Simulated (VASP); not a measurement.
# LiMg2 (I4/mmm) in VASP: a series of runs

Runs on LiMg2. Level: r2SCAN. Tasks: single point.

Program: VASP 6.6.1. These are calculated values, not measurements. Logs are shortened: lines on timing, memory, paths and dates and some standing lists are left out, and cuts for length are marked.

**1. The cell of the first run**

The structure is tetragonal, space group I4/mmm (No. 139). The conventional cell has a = 3.485 Å, b = 3.485 Å, c = 10.396 Å, α = 90.00°, β = 90.00°, γ = 90.00°. Li (site symmetry 4/mmm) has 10 Mg at 2.97 to 3.55 Å and 4 Li at 3.49 Å within 3.9 Å. Mg (site symmetry 4mm) has 5 Li at 2.97 to 3.55 Å and 9 Mg at 3.11 to 3.49 Å within 3.9 Å.

**2. Single point, r2SCAN (biaxial strain in the a-b plane: +1.0 %)**

Contents of POSCAR:

```
LiMg2
1.0
    3.4850323346      0.0000000000      0.0000000000
    0.0000000000      3.4850323346      0.0000000000
    0.0000000000      0.0000000000     10.3956099238
Li Mg
2 4
Direct
    0.5000000000      0.5000000000      0.0000000000
    0.0000000000      0.0000000000      0.5000000000
    0.5000000000      0.5000000000      0.3410358918
    0.0000000000      0.0000000000      0.1589641082
    0.0000000000      0.0000000000      0.8410358918
    0.5000000000      0.5000000000      0.6589641082
```

Contents of INCAR.step1:

```
PREC = Accurate
ENCUT = 520
ISMEAR = 0
SIGMA = 0.1
LREAL = False
LASPH = True
NELM = 100
NBANDS = 16
GGA = PE
ALGO = Normal
EDIFF = 1E-4
LWAVE = True
LCHARG = False
```

Contents of INCAR.step2:

```
PREC = Accurate
ENCUT = 520
EDIFF = 1E-7
ISMEAR = 0
SIGMA = 0.1
LREAL = False
LASPH = True
NELM = 100
ALGO = Normal
ISIF = 2
LWAVE = False
LCHARG = False
METAGGA = R2SCAN
LMIXTAU = True
NBANDS = 16
ISTART = 1
```

Contents of KPOINTS:

```
regular mesh
0
Gamma
  10 10 4
```

Potentials or basis: VASP PAW PBE potentials, release 64 (Li_sv, Mg).

Command:

```
$ cat potpaw_PBE.64/Li_sv/POTCAR potpaw_PBE.64/Mg/POTCAR > POTCAR
$ cp INCAR.step1 INCAR
$ mpirun -np 1 vasp_std > vasp.out
$ cp INCAR.step2 INCAR
$ mpirun -np 1 vasp_std > vasp.out
```

OUTCAR:

```text
PREC = Accurate
   ENCUT = 520
   EDIFF = 1E-7
   ISMEAR = 0
   LREAL = False
   LASPH = True
   NELM = 100
   ISIF = 2
   METAGGA = R2SCAN
   ISTART = 1

 ion  position               nearest neighbor table
   1  0.500  0.500  0.000-   4 2.97   5 2.97   4 2.97   5 2.97   4 2.97   5 2.97   4 2.97   5 2.97

   2  0.000  0.000  0.500-   3 2.97   6 2.97   3 2.97   6 2.97   3 2.97   6 2.97   3 2.97   6 2.97

   3  0.500  0.500  0.341-   2 2.97   2 2.97   2 2.97   2 2.97   4 3.11   4 3.11   4 3.11   4 3.11
                             6 3.31
   4  0.000  0.000  0.159-   1 2.97   1 2.97   1 2.97   1 2.97   3 3.11   3 3.11   3 3.11   3 3.11
                             5 3.31
   5  0.000  0.000  0.841-   1 2.97   1 2.97   1 2.97   1 2.97   6 3.11   6 3.11   6 3.11   6 3.11
                             4 3.31
   6  0.500  0.500  0.659-   2 2.97   2 2.97   2 2.97   2 2.97   5 3.11   5 3.11   5 3.11   5 3.11
                             3 3.31

  LATTYP: Found a simple tetragonal cell.
 ALAT       =     3.4850323346
 C/A-ratio  =     2.9829306950

  Lattice vectors:

 A1 = (   3.4850323346,   0.0000000000,   0.0000000000)
 A2 = (   0.0000000000,   3.4850323346,   0.0000000000)
 A3 = (   0.0000000000,   0.0000000000,  10.3956099238)

Analysis of symmetry for initial positions (statically):
=====================================================================
 Subroutine PRICEL returns following result:

  LATTYP: Found a body centered tetragonal cell.
 ALAT       =     3.4850323346
 C/A-ratio  =     2.9829306950

  Lattice vectors:

 A1 = (  -1.7425161673,   1.7425161673,   5.1978049619)
 A2 = (   1.7425161673,  -1.7425161673,   5.1978049619)
 A3 = (   1.7425161673,   1.7425161673,  -5.1978049619)

   2 primitive cells build up your supercell.

 Routine SETGRP: Setting up the symmetry group for a
 simple tetragonal supercell.

 Subroutine GETGRP returns: Found 16 space group operations
 (whereof 16 operations were pure point group operations)
 out of a pool of 16 trial point group operations.

The static configuration has the point symmetry D_4h.

Analysis of symmetry for dynamics (positions and initial velocities):
=====================================================================
 Subroutine PRICEL returns following result:

  LATTYP: Found a body centered tetragonal cell.
 ALAT       =     3.4850323346
 C/A-ratio  =     2.9829306950

  Lattice vectors:

 A1 = (  -1.7425161673,   1.7425161673,   5.1978049619)
[... 119 lines left out ...]
   NFREE  =      0    steps in history (QN), initial steepest desc. (CG)
   ISIF   =      2    stress and relaxation
   ISYM   =      2    0-nonsym 1-usesym 2-fastsym
   POTIM  = 0.5000    time-step for ionic-motion
   TEBEG  =    0.0;   TEEND  =   0.0 temperature during run
   PSTRESS=    0.0 pullay stress
   NELECT =      14.0000    total number of electrons
   NUPDOWN=      -1.0000    fix difference up-down
   EMIN   =  10.00;   EMAX   =-10.00  energy-range for DOS
   EFERMI =   0.00;   METHOD = LEGACY
   ISMEAR =     0;   SIGMA  =   0.10  broadening in eV -4-tet -1-fermi 0-gaus
   EFERMI_NEDOS =   21; number of points for ismear=-14 and -15
   IALGO  =     38    algorithm
   IMIX   =      4    mixing-type and parameters
     AMIX     =   0.40;   BMIX     =  1.00
     AMIX_MAG =   1.60;   BMIX_MAG =  1.00
  volume/ion in A,a.u.               =      21.04       142.01
  Fermi-wavevector in a.u.,A,eV,Ry     =   0.786496  1.486261  8.416229  0.618575
  Thomas-Fermi vector in A             =   1.891046
   LORBIT       =      0    0 simple, 1 ext, 2 COOP (PROOUT), +10 PAW based schemes
   METAGGA = R2SCAN    functional components
   LHFCALC =     F    Hartree Fock is set to
   AEXX    =    0.0000 exact exchange contribution
   IVDW    =     0    specifies the selected vdW correction
   LEPSILON=     F    determine dielectric tensor
   LRPA    =     F    only Hartree local field effects (RPA)
 non-spin polarized calculation
 Gauss-broadening in eV      SIGMA  =   0.10
  energy-cutoff  :      520.00
  volume of cell :      126.26
 maximum number of plane-waves:      3439
 NGX is ok and might be reduce to    28
   NGX = 13   NGY = 13   NGZ = 39

 number of electron      14.0000001 magnetization

 Free energy of the ion-electron system (eV)
  ---------------------------------------------------
  ext. energy  EPLUGINS =         0.00000000
  ---------------------------------------------------
  free energy    TOTEN  =       -21.71051612 eV

  energy without entropy =      -21.69848112  energy(sigma->0) =      -21.70449862

 E-fermi :   2.0727     XC(G=0):  -8.7376

 val. band max:        2.0682659311   @ k =   0.2000   0.2000   0.0000
 cond. band min:       2.0729759756   @ k =   0.3000   0.3000   0.0000
 fundamental gap:      0.0047100445
 Fermi energy:         2.0727423336

 k-point     1 :       0.0000    0.0000    0.0000
  band No.  band energies     occupation
      1     -45.6843      2.00000
      2     -45.6842      2.00000
      3      -4.4263      2.00000
      4      -3.5647      2.00000
      5      -2.3356      2.00000
      6       0.9707      2.00000
[... 433 lines left out ...]
      3      -3.8502      2.00000
      4      -3.2794      2.00000
      5      -1.4998      2.00000
      6       0.3760      2.00000
[... 8 lines left out ...]
     15       9.1737      0.00000
     16       9.6615      0.00000

 [... further k-points ...]

------------------------ aborting loop because EDIFF is reached ----------------------------------------

  FORCE on cell =-STRESS in cart. coord.  units (eV):
  Direction    XX          YY          ZZ          XY          YZ          ZX
  --------------------------------------------------------------------------------------
  -------------------------------------------------------------------------------------
  Total       -0.7147777     -0.7147777     -0.0627556      0.0000000      0.0000000      0.0000000
  in kB       -9.0702233     -9.0702233     -0.7963423      0.0000000      0.0000000      0.0000000
  external PRESSURE =      -6.3122630 kB  Pullay stress =       0.0000000 kB

 VOLUME and BASIS-vectors are now :
 -----------------------------------------------------------------------------
  energy-cutoff  :      520.00
  volume of cell :      126.26
      direct lattice vectors                 reciprocal lattice vectors
     3.485032335  0.000000000  0.000000000     0.286941384  0.000000000  0.000000000
     0.000000000  3.485032335  0.000000000     0.000000000  0.286941384  0.000000000
     0.000000000  0.000000000 10.395609924     0.000000000  0.000000000  0.096194452

 POSITION                                       TOTAL-FORCE (eV/Angst)
 -----------------------------------------------------------------------------------
      1.74252      1.74252      0.00000         0.000000     -0.000000      0.000000
      0.00000      0.00000      5.19780        -0.000000      0.000000      0.000000
      1.74252      1.74252      3.54528        -0.000000      0.000000     -0.001763
      0.00000      0.00000      1.65253        -0.000000      0.000000      0.001763
      0.00000      0.00000      8.74308        -0.000000      0.000000     -0.001763
      1.74252      1.74252      6.85033         0.000000      0.000000      0.001763
 -----------------------------------------------------------------------------------
    total drift:                                0.000000      0.000000      0.000000

  FREE ENERGIE OF THE ION-ELECTRON SYSTEM (eV)
  ---------------------------------------------------
  free  energy   TOTEN  =       -21.7105161230 eV

  energy  without entropy=      -21.6984811226  energy(sigma->0) =      -21.70449862
```

OUTCAR.step1:

```text
PREC = Accurate
   ENCUT = 520
   ISMEAR = 0
   LREAL = False
   LASPH = True
[... 715 lines left out ...]
      1.74252      1.74252      3.54528         0.000000      0.000000      0.016933
      0.00000      0.00000      1.65253         0.000000      0.000000     -0.016933
      0.00000      0.00000      8.74308         0.000000      0.000000      0.016933
      1.74252      1.74252      6.85033         0.000000      0.000000     -0.016933
 -----------------------------------------------------------------------------------
    total drift:                                0.000000      0.000000      0.000000

  FREE ENERGIE OF THE ION-ELECTRON SYSTEM (eV)
  ---------------------------------------------------
  free  energy   TOTEN  =       -10.1787775632 eV

  energy  without entropy=      -10.1667925005  energy(sigma->0) =      -10.17278503
```

OSZICAR.step1:

```text
N       E                     dE             d eps       ncg     rms          rms(c)
DAV:   1     0.301491334779E+02    0.30149E+02   -0.52644E+03  2016   0.735E+02
DAV:   2    -0.341770465285E+01   -0.33567E+02   -0.31937E+02  2576   0.140E+02
DAV:   3    -0.103230188265E+02   -0.69053E+01   -0.67971E+01  3792   0.303E+01
DAV:   4    -0.104345076915E+02   -0.11149E+00   -0.11144E+00  2384   0.718E+00
DAV:   5    -0.104372829609E+02   -0.27753E-02   -0.27750E-02  3040   0.872E-01    0.179E+00
DAV:   6    -0.102457089266E+02    0.19157E+00   -0.14451E-01  2312   0.131E+00    0.105E+00
DAV:   7    -0.101833276826E+02    0.62381E-01   -0.11706E-01  2504   0.115E+00    0.334E-01
DAV:   8    -0.101790570366E+02    0.42706E-02   -0.18850E-02  2544   0.591E-01    0.553E-02
DAV:   9    -0.101789024576E+02    0.15458E-03   -0.21593E-03  2416   0.185E-01    0.369E-02
DAV:  10    -0.101787765854E+02    0.12587E-03   -0.32299E-04  2368   0.790E-02    0.269E-03
DAV:  11    -0.101787775632E+02   -0.97782E-06   -0.14980E-05  1312   0.230E-02
   1 F= -.10178778E+02 E0= -.10172785E+02  d E =-.119851E-01
```

It took 5.3 min on 1 thread of Intel Xeon 6975P-C (Granite Rapids), shared host; peak memory 0.32 GiB.

Results:

| Item | Value |
| --- | --- |
| Free energy | -21.7105 eV |
| Band gap on the k mesh | zero (bands 7 and 8 overlap by 3.70 eV) |

Caveat: the cell differs from its parent crystal (biaxial strain in the a-b plane: +1.0 %); the cutoff is under 1.25 times the usual one of these potentials, so pressure, stress and relaxed cells hold a basis-set (Pulay) error; the PAW data sets were made with another functional, which shifts forces and pressure a little.

**3. Single point, r2SCAN (biaxial strain in the a-b plane: -2.0 %, then relaxed in part)**

Contents of POSCAR:

```
LiMg2
1.0
    3.3815165227      0.0000000000      0.0000000000
    0.0000000000      3.3815165227      0.0000000000
    0.0000000000      0.0000000000     10.6927161814
Li Mg
2 4
Direct
    0.5000000000      0.5000000000      0.0000000000
    0.0000000000      0.0000000000      0.5000000000
    0.5000000000      0.5000000000      0.3413535668
    0.0000000000      0.0000000000      0.1586464332
    0.0000000000      0.0000000000      0.8413535668
    0.5000000000      0.5000000000      0.6586464332
```

Contents of INCAR.step1:

```
SYSTEM = LiMg2
  ALGO = Normal
  EDIFF = 1E-4
  ENCUT = 520
  GGA = PE
  ISMEAR = 0
  LASPH = .TRUE.
  LCHARG = .FALSE.
  LREAL = .FALSE.
  LWAVE = .TRUE.
  NBANDS = 16
  NELM = 100
  PREC = Accurate
  SIGMA = 0.1
```

Contents of INCAR.step2:

```
SYSTEM = LiMg2
  ALGO = Normal
  EDIFF = 1E-6
  ENCUT = 520
  ISIF = 2
  ISMEAR = 0
  ISTART = 1
  LASPH = .TRUE.
  LCHARG = .FALSE.
  LMIXTAU = .TRUE.
  LREAL = .FALSE.
  LWAVE = .FALSE.
  METAGGA = R2SCAN
  NBANDS = 16
  NELM = 100
  PREC = Accurate
  SIGMA = 0.1
```

Contents of KPOINTS:

```
k-points
0
G
  10 10 4
  0 0 0
```

Potentials or basis: VASP PAW PBE potentials, release 64 (Li_sv, Mg).

Command:

```
$ cat potpaw_PBE.64/Li_sv/POTCAR potpaw_PBE.64/Mg/POTCAR > POTCAR
$ cp INCAR.step1 INCAR
$ mpirun -np 1 vasp_std > vasp.out
$ cp INCAR.step2 INCAR
$ mpirun -np 1 vasp_std > vasp.out
```

Run time: 3.8 min. Hardware: 1 thread of Intel Xeon 6975P-C (Granite Rapids), shared host; peak memory 0.32 GiB.

The run converged. Its results:

```
Free energy            : -21.7036 eV
Largest force          : 0.010 eV/Å
Band gap on the k mesh : zero (bands 7 and 8 overlap by 3.49 eV)
```

Forces on the atoms (eV/Å):
```
Li   0.000  0.000  0.000
Li   0.000  0.000  0.000
Mg   0.000  0.000  0.010
Mg   0.000  0.000 -0.010
Mg   0.000  0.000  0.010
Mg   0.000  0.000 -0.010
```

Levels at points of the mesh, in eV from the Fermi level:
```tsv
k point	band 5	band 6	band 7	band 8	band 9	band 10
(0.00, 0.00, 0.00)	-4.67	-1.65	-1.13	4.24	5.07	5.59
(0.50, 0.00, 0.00)	-2.54	-2.54	-1.70	-1.70	1.89	1.89
(0.50, 0.50, 0.00)	0.34	0.34	0.48	0.48	0.62	0.62
(0.00, 0.00, 0.50)	-3.55	-3.55	1.38	1.38	5.89	5.89
(0.50, 0.00, 0.50)	-2.87	-2.87	-1.16	-1.16	0.61	0.61
(0.50, 0.50, 0.50)	-0.57	-0.57	0.62	0.62	1.22	1.22
```

Caveat: the cell differs from its parent crystal (biaxial strain in the a-b plane: -2.0 %, then relaxed in part); the cutoff is under 1.25 times the usual one of these potentials, so pressure, stress and relaxed cells hold a basis-set (Pulay) error; the PAW data sets were made with another functional, which shifts forces and pressure a little.

**4. Single point, r2SCAN (biaxial strain in the a-b plane: -2.0 %)**

Contents of POSCAR:

```
LiMg2
1.0
    3.3815165227      0.0000000000      0.0000000000
    0.0000000000      3.3815165227      0.0000000000
    0.0000000000      0.0000000000     10.5838604054
Li Mg
2 4
Direct
    0.5000000000      0.5000000000      0.0000000000
    0.0000000000      0.0000000000      0.5000000000
    0.5000000000      0.5000000000      0.3414593240
    0.0000000000      0.0000000000      0.1585406760
    0.0000000000      0.0000000000      0.8414593240
    0.5000000000      0.5000000000      0.6585406760
```

Contents of INCAR.step1:

```
SYSTEM = LiMg2
PREC     = Accurate       ! precision mode
ENCUT    = 520            ! plane-wave cutoff, eV
ISMEAR   = 0              ! smearing method
SIGMA    = 0.1            ! smearing width, eV
LREAL    = .FALSE.        ! projectors in reciprocal space
LASPH    = .TRUE.         ! aspherical terms in the spheres
NELM     = 100            ! most SCF steps
NBANDS   = 16             ! bands
GGA      = PE             ! functional
ALGO     = Normal         ! electronic algorithm
EDIFF    = 1E-4           ! SCF threshold, eV
LWAVE    = .TRUE.         ! write WAVECAR
LCHARG   = .FALSE.        ! write CHGCAR
```

Contents of INCAR.step2:

```
SYSTEM = LiMg2
PREC     = Accurate       ! precision mode
ENCUT    = 520            ! plane-wave cutoff, eV
EDIFF    = 1E-6           ! SCF threshold, eV
ISMEAR   = 0              ! smearing method
SIGMA    = 0.1            ! smearing width, eV
LREAL    = .FALSE.        ! projectors in reciprocal space
LASPH    = .TRUE.         ! aspherical terms in the spheres
NELM     = 100            ! most SCF steps
ALGO     = Normal         ! electronic algorithm
ISIF     = 2              ! what is computed and relaxed
LWAVE    = .FALSE.        ! write WAVECAR
LCHARG   = .FALSE.        ! write CHGCAR
METAGGA  = R2SCAN         ! meta-GGA
LMIXTAU  = .TRUE.       
NBANDS   = 16             ! bands
ISTART   = 1
```

Contents of KPOINTS:

```
Automatic mesh
0
G
  10 10 4
  0 0 0
```

Command:

```
$ cat potpaw_PBE.64/Li_sv/POTCAR potpaw_PBE.64/Mg/POTCAR > POTCAR
$ cp INCAR.step1 INCAR
$ mpirun -np 1 vasp_std > vasp.out
$ cp INCAR.step2 INCAR
$ mpirun -np 1 vasp_std > vasp.out
```

Wall time 3.9 min (1 thread of Intel Xeon 6975P-C (Granite Rapids), shared host); peak memory 0.32 GiB.

The run converged. Its results:

```yaml
Free_energy: -21.7038 eV
Largest_force: 0.013 eV/Å
Band_gap_on_the_k_mesh: zero (bands 7 and 8 overlap by 3.46 eV)
```

Forces on the atoms (eV/Å):
```
Li   0.000  0.000  0.000
Li   0.000  0.000  0.000
Mg   0.000  0.000  0.013
Mg   0.000  0.000 -0.013
Mg   0.000  0.000  0.013
Mg   0.000  0.000 -0.013
```

Levels at points of the mesh, in eV from the Fermi level:
```csv
k point,band 3,band 4,band 5,band 6,band 7,band 8,band 9,band 10,band 11,band 12
"(0.00, 0.00, 0.00)",-6.74,-5.94,-4.67,-1.57,-1.08,4.45,5.17,5.54,5.54,5.68
"(0.50, 0.00, 0.00)",-3.55,-3.55,-2.55,-2.55,-1.71,-1.71,1.97,1.97,2.33,2.33
"(0.50, 0.50, 0.00)",-0.94,-0.94,0.33,0.33,0.46,0.46,0.59,0.59,1.21,1.21
"(0.00, 0.00, 0.50)",-6.45,-6.45,-3.53,-3.53,1.49,1.49,5.85,5.85,5.85,5.85
"(0.50, 0.00, 0.50)",-3.46,-3.46,-2.89,-2.89,-1.15,-1.15,0.65,0.65,4.42,4.42
"(0.50, 0.50, 0.50)",-0.61,-0.61,-0.61,-0.61,0.59,0.59,1.20,1.20,2.07,2.07
```

Caveat: the cell differs from its parent crystal (biaxial strain in the a-b plane: -2.0 %); the cutoff is under 1.25 times the usual one of these potentials, so pressure, stress and relaxed cells hold a basis-set (Pulay) error; the PAW data sets were made with another functional, which shifts forces and pressure a little.

**5. Overview**

| cell | gap on the mesh (eV) | largest force (eV/Å) |
| --- | --- | --- |
| a = 3.485, b = 3.485, c = 10.396 Å, 6 atoms, atomic positions A | none | - |
| a = 3.382, b = 3.382, c = 10.693 Å, 6 atoms, atomic positions B | none | 0.01 |
| a = 3.382, b = 3.382, c = 10.584 Å, 6 atoms, atomic positions C | none | 0.01 |

Alike in all rows: task single point; level r2SCAN; potentials or basis VASP PAW PBE potentials, release 64 (Li_sv, Mg); no spin polarisation; k mesh 10 × 10 × 4; cutoff (eV) 520; smearing gaussian 0.1 eV.

Caveats: the cutoff is under 1.25 times the usual one of these potentials, so pressure, stress and relaxed cells hold a basis-set (Pulay) error; the PAW data sets were made with another functional, which shifts forces and pressure a little.

Absolute energies hang on the potentials; compare differences alone.
